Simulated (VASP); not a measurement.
# GaAs (F-43m) in VASP: single point with LDA

Aim: the single point of GaAs with LDA.

Program: VASP 6.6.1. These are calculated values, not measurements. Logs are shortened: lines on timing, memory, paths and dates and some standing lists are left out, and cuts for length are marked.

**Measured values to compare with.**

From “Evidence of valence band perturbations in GaAsN/GaAs(001): A combined variable-angle spectroscopic ellipsometry and modulated photoreflectance investigation”, 2008, arxiv:0805.2212, for a bulk crystal of GaAs at 300 K: band gap 1.418 ± 0.005 eV (direct).

How close the calculation comes is told below.

### 1 The cell of the first run

Symmetry: F-43m, No. 216, cubic system. Conventional cell: a = 5.654 Å, b = 5.654 Å, c = 5.654 Å, α = 90.00°, β = 90.00°, γ = 90.00°. Ga (site symmetry -43m) has 4 As at 2.45 Å within 3.2 Å. As (site symmetry -43m) has 4 Ga at 2.45 Å within 3.2 Å.

### 2 Single point, LDA

INCAR reads:

```
ALGO     = Normal         # electronic algorithm
EDIFF    = 1E-6           # SCF threshold, eV
ENCUT    = 500            # plane-wave cutoff, eV
GGA_COMPAT= F            
ISIF     = 2              # what is computed and relaxed
ISMEAR   = 0              # smearing method
LASPH    = T              # aspherical terms in the spheres
LCHARG   = T              # write CHGCAR
LELF     = T              # ELF
LREAL    = F              # projectors in reciprocal space
LVHAR    = T            
LWAVE    = F              # write WAVECAR
NBANDS   = 16             # bands
NELM     = 120            # most SCF steps
PREC     = Accurate       # precision mode
SIGMA    = 0.01           # smearing width, eV
```

KPOINTS reads:

```
k-points
0
Gamma
  7 7 7
```

POSCAR reads:

```
GaAs
1.0
    0.0000000000      2.8268500000      2.8268500000
    2.8268500000      0.0000000000      2.8268500000
    2.8268500000      2.8268500000      0.0000000000
Ga As
1 1
Direct
    0.0000000000      0.0000000000      0.0000000000
    0.2500000000      0.2500000000      0.2500000000
```

Potentials or basis: VASP PAW LDA potentials, release 64 (Ga_d, As).

Launch:

```bash
> cat potpaw_LDA.64/Ga_d/POTCAR potpaw_LDA.64/As/POTCAR > POTCAR
> mpirun -np 1 vasp_std > vasp.out
```

OUTCAR:

```text
EDIFF = 1E-6
   ENCUT = 500
   ISIF = 2
   ISMEAR = 0
   LASPH = T
   LREAL = F
   NELM = 120
   PREC = Accurate

 ion  position               nearest neighbor table
   1  0.000  0.000  0.000-   2 2.45   2 2.45   2 2.45   2 2.45
   2  0.250  0.250  0.250-   1 2.45   1 2.45   1 2.45   1 2.45

  LATTYP: Found a face centered cubic cell.
 ALAT       =     5.6537000000

  Lattice vectors:

 A1 = (   0.0000000000,   2.8268500000,   2.8268500000)
 A2 = (   2.8268500000,   0.0000000000,   2.8268500000)
 A3 = (   2.8268500000,   2.8268500000,   0.0000000000)

Analysis of symmetry for initial positions (statically):
=====================================================================
 Subroutine PRICEL returns:
 Original cell was already a primitive cell.

 Routine SETGRP: Setting up the symmetry group for a
 face centered cubic supercell.

 Subroutine GETGRP returns: Found 24 space group operations
 (whereof 24 operations were pure point group operations)
 out of a pool of 48 trial point group operations.

The static configuration has the point symmetry T_d .

Analysis of symmetry for dynamics (positions and initial velocities):
=====================================================================
 Subroutine PRICEL returns:
 Original cell was already a primitive cell.

 Routine SETGRP: Setting up the symmetry group for a
 face centered cubic supercell.

 Subroutine GETGRP returns: Found 24 space group operations
 (whereof 24 operations were pure point group operations)
 out of a pool of 48 trial point group operations.

The dynamic configuration has the point symmetry T_d .

 Subroutine INISYM returns: Found 24 space group operations
 (whereof 24 operations are pure point group operations),
 and found     1 'primitive' translations

----------------------------------------------------------------------------------------

                                     Primitive cell

  volume of cell :      45.1792

  direct lattice vectors                    reciprocal lattice vectors
     0.000000000  2.826850000  2.826850000    -0.176875321  0.176875321  0.176875321
     2.826850000  0.000000000  2.826850000     0.176875321 -0.176875321  0.176875321
     2.826850000  2.826850000  0.000000000     0.176875321  0.176875321 -0.176875321

  length of vectors
     3.997769609  3.997769609  3.997769609     0.306357042  0.306357042  0.306357042

  position of ions in fractional coordinates (direct lattice)
     0.000000000  0.000000000  0.000000000
     0.250000000  0.250000000  0.250000000

  ion indices of the primitive-cell ions
   primitive index   ion index
                 1           1
                 2           2

----------------------------------------------------------------------------------------

 KPOINTS: k-points

Automatic generation of k-mesh.
 Grid dimensions read from file:
 generate k-points for:    7    7    7

 Generating k-lattice:

  Cartesian coordinates                     Fractional coordinates (reciprocal lattice)
    -0.025267903  0.025267903  0.025267903     0.142857143  0.000000000  0.000000000
     0.025267903 -0.025267903  0.025267903     0.000000000  0.142857143  0.000000000
     0.025267903  0.025267903 -0.025267903     0.000000000  0.000000000  0.142857143

  Length of vectors
     0.043765292  0.043765292  0.043765292

  Shift w.r.t. Gamma in fractional coordinates (k-lattice)
     0.000000000  0.000000000  0.000000000

 Subroutine IBZKPT returns following result:
 ===========================================

 Found     20 irreducible k-points:

 Following reciprocal coordinates:
            Coordinates               Weight
  0.000000  0.000000  0.000000      1.000000
  0.142857  0.000000  0.000000      8.000000
  0.285714  0.000000  0.000000      8.000000
  0.428571  0.000000  0.000000      8.000000
  0.142857  0.142857  0.000000      6.000000
  0.285714  0.142857  0.000000     24.000000
[... 12 lines left out ...]
 -0.428571  0.428571  0.142857     24.000000
 -0.285714  0.428571  0.142857     24.000000
   k-points           NKPTS =     20   k-points in BZ     NKDIM =     20   number of bands    NBANDS=     16
   number of dos      NEDOS =    301   number of ions     NIONS =      2
   total plane-waves  NPLWV =  27000
   dimension x,y,z NGX =    30 NGY =   30 NGZ =   30
   dimension x,y,z NGXF=    60 NGYF=   60 NGZF=   60
   ions per type =               1   1
   NGX,Y,Z   is equivalent  to a cutoff of  12.48, 12.48, 12.48 a.u.
   NGXF,Y,Z  is equivalent  to a cutoff of  24.95, 24.95, 24.95 a.u.
 SYSTEM =  unknown system
   PREC   = accura    normal or accurate (medium, high low for compatibility)
   ISTART =      0    job   : 0-new  1-cont  2-samecut
   ICHARG =      2    charge: 1-file 2-atom 10-const
   ISPIN  =      1    spin polarized calculation?
   LNONCOLLINEAR =      F non collinear calculations
   LSORBIT =      F    spin-orbit coupling
   LASPH  =      T    aspherical Exc in radial PAW
   ENCUT  =  500.0 eV  36.75 Ry    6.06 a.u.   7.29  7.29  7.29*2*pi/ulx,y,z
   NELM   =    120;   NELMIN=  2; NELMDL= -5     # of ELM steps
   EDIFF  = 0.1E-05   stopping-criterion for ELM
   LREAL  =      F    real-space projection
   EDIFFG = 0.1E-04   stopping-criterion for IOM
   NSW    =      0    number of steps for IOM
   IBRION =     -1    ionic relax: 0-MD 1-quasi-New 2-CG
   NFREE  =      0    steps in history (QN), initial steepest desc. (CG)
   ISIF   =      2    stress and relaxation
   ISYM   =      2    0-nonsym 1-usesym 2-fastsym
   POTIM  = 0.5000    time-step for ionic-motion
   TEBEG  =    0.0;   TEEND  =   0.0 temperature during run
   PSTRESS=    0.0 pullay stress
   NELECT =      18.0000    total number of electrons
   NUPDOWN=      -1.0000    fix difference up-down
   EMIN   =  10.00;   EMAX   =-10.00  energy-range for DOS
   EFERMI =   0.00;   METHOD = LEGACY
   ISMEAR =     0;   SIGMA  =   0.01  broadening in eV -4-tet -1-fermi 0-gaus
   EFERMI_NEDOS =   21; number of points for ismear=-14 and -15
   IALGO  =     38    algorithm
   IMIX   =      4    mixing-type and parameters
     AMIX     =   0.40;   BMIX     =  1.00
     AMIX_MAG =   1.60;   BMIX_MAG =  1.00
  volume/ion in A,a.u.               =      22.59       152.44
  Fermi-wavevector in a.u.,A,eV,Ry     =   1.204628  2.276417 19.743799  1.451128
  Thomas-Fermi vector in A             =   2.340347
   LORBIT       =      0    0 simple, 1 ext, 2 COOP (PROOUT), +10 PAW based schemes
   GGA     = CA    functional components
   LHFCALC =     F    Hartree Fock is set to
   AEXX    =    0.0000 exact exchange contribution
   IVDW    =     0    specifies the selected vdW correction
   LEPSILON=     F    determine dielectric tensor
   LRPA    =     F    only Hartree local field effects (RPA)
 non-spin polarized calculation
 Gauss-broadening in eV      SIGMA  =   0.01
  energy-cutoff  :      500.00
  volume of cell :       45.18
 maximum number of plane-waves:      1161
 NGX is ok and might be reduce to    30
   NGX = 15   NGY = 15   NGZ = 15

 number of electron      17.9999995 magnetization

 Free energy of the ion-electron system (eV)
  ---------------------------------------------------
  ext. energy  EPLUGINS =         0.00000000
  ---------------------------------------------------
  free energy    TOTEN  =        -9.62518756 eV

  energy without entropy =       -9.62518756  energy(sigma->0) =       -9.62518756

 E-fermi :   3.9276     XC(G=0):  -9.9113

 val. band max:        3.8049717479   @ k =   0.0000   0.0000   0.0000
 cond. band min:       4.1349170175   @ k =   0.0000   0.0000   0.0000
 fundamental gap:      0.3299452696
 Fermi energy:         3.9276079532

 k-point     1 :       0.0000    0.0000    0.0000
  band No.  band energies     occupation
      1     -11.1295      2.00000
      2     -11.1295      2.00000
      3     -11.1295      2.00000
      4     -11.0516      2.00000
      5     -11.0516      2.00000
      6      -8.9599      2.00000
[... 8 lines left out ...]
     15      13.9719      0.00000
     16      13.9719      0.00000

 k-point     2 :       0.1429    0.0000    0.0000
  band No.  band energies     occupation
      1     -11.1459      2.00000
      2     -11.1251      2.00000
      3     -11.1251      2.00000
      4     -11.0518      2.00000
      5     -11.0518      2.00000
      6      -8.7233      2.00000
[... 8 lines left out ...]
     15      12.9489      0.00000
     16      12.9489      0.00000

 k-point     3 :       0.2857    0.0000    0.0000
  band No.  band energies     occupation
      1     -11.1789      2.00000
      2     -11.1164      2.00000
      3     -11.1164      2.00000
      4     -11.0509      2.00000
      5     -11.0509      2.00000
      6      -8.0794      2.00000
[... 8 lines left out ...]
     15      13.0025      0.00000
     16      13.0025      0.00000

 k-point     4 :       0.4286    0.0000    0.0000
  band No.  band energies     occupation
      1     -11.2027      2.00000
      2     -11.1111      2.00000
      3     -11.1111      2.00000
      4     -11.0484      2.00000
      5     -11.0484      2.00000
      6      -7.3389      2.00000
[... 8 lines left out ...]
     15      14.7666      0.00000
     16      14.7666      0.00000

 k-point     5 :       0.1429    0.1429    0.0000
  band No.  band energies     occupation
      1     -11.1551      2.00000
      2     -11.1208      2.00000
      3     -11.1208      2.00000
      4     -11.0554      2.00000
      5     -11.0492      2.00000
      6      -8.6445      2.00000
[... 8 lines left out ...]
     15      12.7965      0.00000
     16      14.3012      0.00000

 k-point     6 :       0.2857    0.1429    0.0000
  band No.  band energies     occupation
      1     -11.1810      2.00000
      2     -11.1133      2.00000
      3     -11.1114      2.00000
      4     -11.0581      2.00000
      5     -11.0472      2.00000
      6      -8.1320      2.00000
[... 8 lines left out ...]
     15      14.0415      0.00000
     16      14.2547      0.00000

 k-point     7 :       0.4286    0.1429    0.0000
  band No.  band energies     occupation
      1     -11.2035      2.00000
      2     -11.1087      2.00000
      3     -11.1052      2.00000
      4     -11.0560      2.00000
      5     -11.0461      2.00000
      6      -7.3803      2.00000
[... 8 lines left out ...]
     15      14.5717      0.00000
     16      15.5589      0.00000

 k-point     8 :      -0.4286    0.1429    0.0000
  band No.  band energies     occupation
      1     -11.2092      2.00000
      2     -11.1077      2.00000
      3     -11.1050      2.00000
      4     -11.0514      2.00000
      5     -11.0487      2.00000
      6      -7.0544      2.00000
[... 8 lines left out ...]
     15      14.3697      0.00000
     16      14.6093      0.00000

 k-point     9 :      -0.2857    0.1429    0.0000
  band No.  band energies     occupation
      1     -11.1945      2.00000
      2     -11.1106      2.00000
      3     -11.1100      2.00000
      4     -11.0533      2.00000
      5     -11.0494      2.00000
      6      -7.6372      2.00000
[... 8 lines left out ...]
     15      13.6140      0.00000
     16      15.6124      0.00000
[... 96 lines left out ...]
 k-point    15 :       0.4286    0.4286    0.0000
  band No.  band energies     occupation
      1     -11.2332      2.00000
      2     -11.0837      2.00000
      3     -11.0837      2.00000
      4     -11.0755      2.00000
      5     -11.0396      2.00000
      6      -6.6919      2.00000
[... 8 lines left out ...]
     15      16.7710      0.00000
     16      17.2406      0.00000

 k-point    16 :      -0.4286    0.4286    0.0000
  band No.  band energies     occupation
      1     -11.2331      2.00000
      2     -11.0874      2.00000
      3     -11.0835      2.00000
      4     -11.0720      2.00000
      5     -11.0412      2.00000
      6      -6.4430      2.00000
[... 8 lines left out ...]
     15      15.5946      0.00000
     16      17.0399      0.00000

 k-point    17 :       0.4286    0.2857    0.1429
  band No.  band energies     occupation
      1     -11.2018      2.00000
      2     -11.1061      2.00000
      3     -11.1021      2.00000
      4     -11.0608      2.00000
      5     -11.0459      2.00000
      6      -7.5458      2.00000
[... 8 lines left out ...]
     15      15.0918      0.00000
     16      15.7382      0.00000

 k-point    18 :      -0.4286    0.2857    0.1429
  band No.  band energies     occupation
      1     -11.2146      2.00000
      2     -11.1042      2.00000
      3     -11.0956      2.00000
      4     -11.0585      2.00000
      5     -11.0475      2.00000
      6      -6.8878      2.00000
[... 8 lines left out ...]
     15      14.8374      0.00000
     16      16.1622      0.00000

 k-point    19 :      -0.4286    0.4286    0.1429
  band No.  band energies     occupation
      1     -11.2265      2.00000
      2     -11.0940      2.00000
      3     -11.0867      2.00000
      4     -11.0675      2.00000
      5     -11.0435      2.00000
      6      -6.6079      2.00000
[... 8 lines left out ...]
     15      15.6751      0.00000
     16      17.1721      0.00000

 k-point    20 :      -0.2857    0.4286    0.1429
  band No.  band energies     occupation
      1     -11.2232      2.00000
      2     -11.0995      2.00000
      3     -11.0874      2.00000
      4     -11.0622      2.00000
      5     -11.0475      2.00000
      6      -6.4774      2.00000
[... 8 lines left out ...]
     15      15.1659      0.00000
     16      17.3834      0.00000

------------------------ aborting loop because EDIFF is reached ----------------------------------------

  FORCE on cell =-STRESS in cart. coord.  units (eV):
  Direction    XX          YY          ZZ          XY          YZ          ZX
  --------------------------------------------------------------------------------------
  -------------------------------------------------------------------------------------
  Total       -0.4641248     -0.4641248     -0.4641248      0.0000000      0.0000000      0.0000000
  in kB      -16.4591368    -16.4591368    -16.4591368      0.0000000      0.0000000      0.0000000
  external PRESSURE =     -16.4591368 kB  Pullay stress =       0.0000000 kB

 VOLUME and BASIS-vectors are now :
 -----------------------------------------------------------------------------
  energy-cutoff  :      500.00
  volume of cell :       45.18
      direct lattice vectors                 reciprocal lattice vectors
     0.000000000  2.826850000  2.826850000    -0.176875321  0.176875321  0.176875321
     2.826850000  0.000000000  2.826850000     0.176875321 -0.176875321  0.176875321
     2.826850000  2.826850000  0.000000000     0.176875321  0.176875321 -0.176875321

 POSITION                                       TOTAL-FORCE (eV/Angst)
 -----------------------------------------------------------------------------------
      0.00000      0.00000      0.00000        -0.000000     -0.000000     -0.000000
      1.41342      1.41342      1.41342         0.000000      0.000000      0.000000
 -----------------------------------------------------------------------------------
    total drift:                               -0.000000     -0.000000     -0.000000

  FREE ENERGIE OF THE ION-ELECTRON SYSTEM (eV)
  ---------------------------------------------------
  free  energy   TOTEN  =        -9.6251875576 eV

  energy  without entropy=       -9.6251875576  energy(sigma->0) =       -9.62518756
```

Run time: 24 s. Hardware: 1 thread of Intel Xeon 8259CL, shared host; peak memory 0.15 GiB.

Results:

```
Free energy            : -9.6252 eV
Pressure               : -1.6 GPa
Band gap on the k mesh : 0.33 eV, direct
```

Levels at points of the mesh, in eV from the valence-band top:
| k point | band 6 | band 7 | band 8 | band 9 | band 10 | band 11 | band 12 | band 13 |
| --- | --- | --- | --- | --- | --- | --- | --- | --- |
| (0.00, 0.00, 0.00) | -12.76 | 0.00 | 0.00 | 0.00 | 0.33 | 3.67 | 3.67 | 3.67 |

### 3 Comparison with measurements

Step 2. A measured gap of GaAs is 1.418 eV (direct; 300 K; “Evidence of valence band perturbations in GaAsN/GaAs(001): A combined variable-angle spectroscopic ellipsometry and modulated photoreflectance investigation”, 2008, arxiv:0805.2212); the calculated 0.33 eV misses it by -1.09 eV. So large a miss can be the level of theory's own, or it may mean another phase, state or a wrong row. 3 values of this kind are on record (1.412 to 1.51 eV); this one was drawn at random among those near their median, those with a stated uncertainty first. Spin-orbit coupling on As, Ga is left out. The value is that of LDA, without temperature or zero-point motion. Semilocal functionals fall short of measured gaps as a rule.
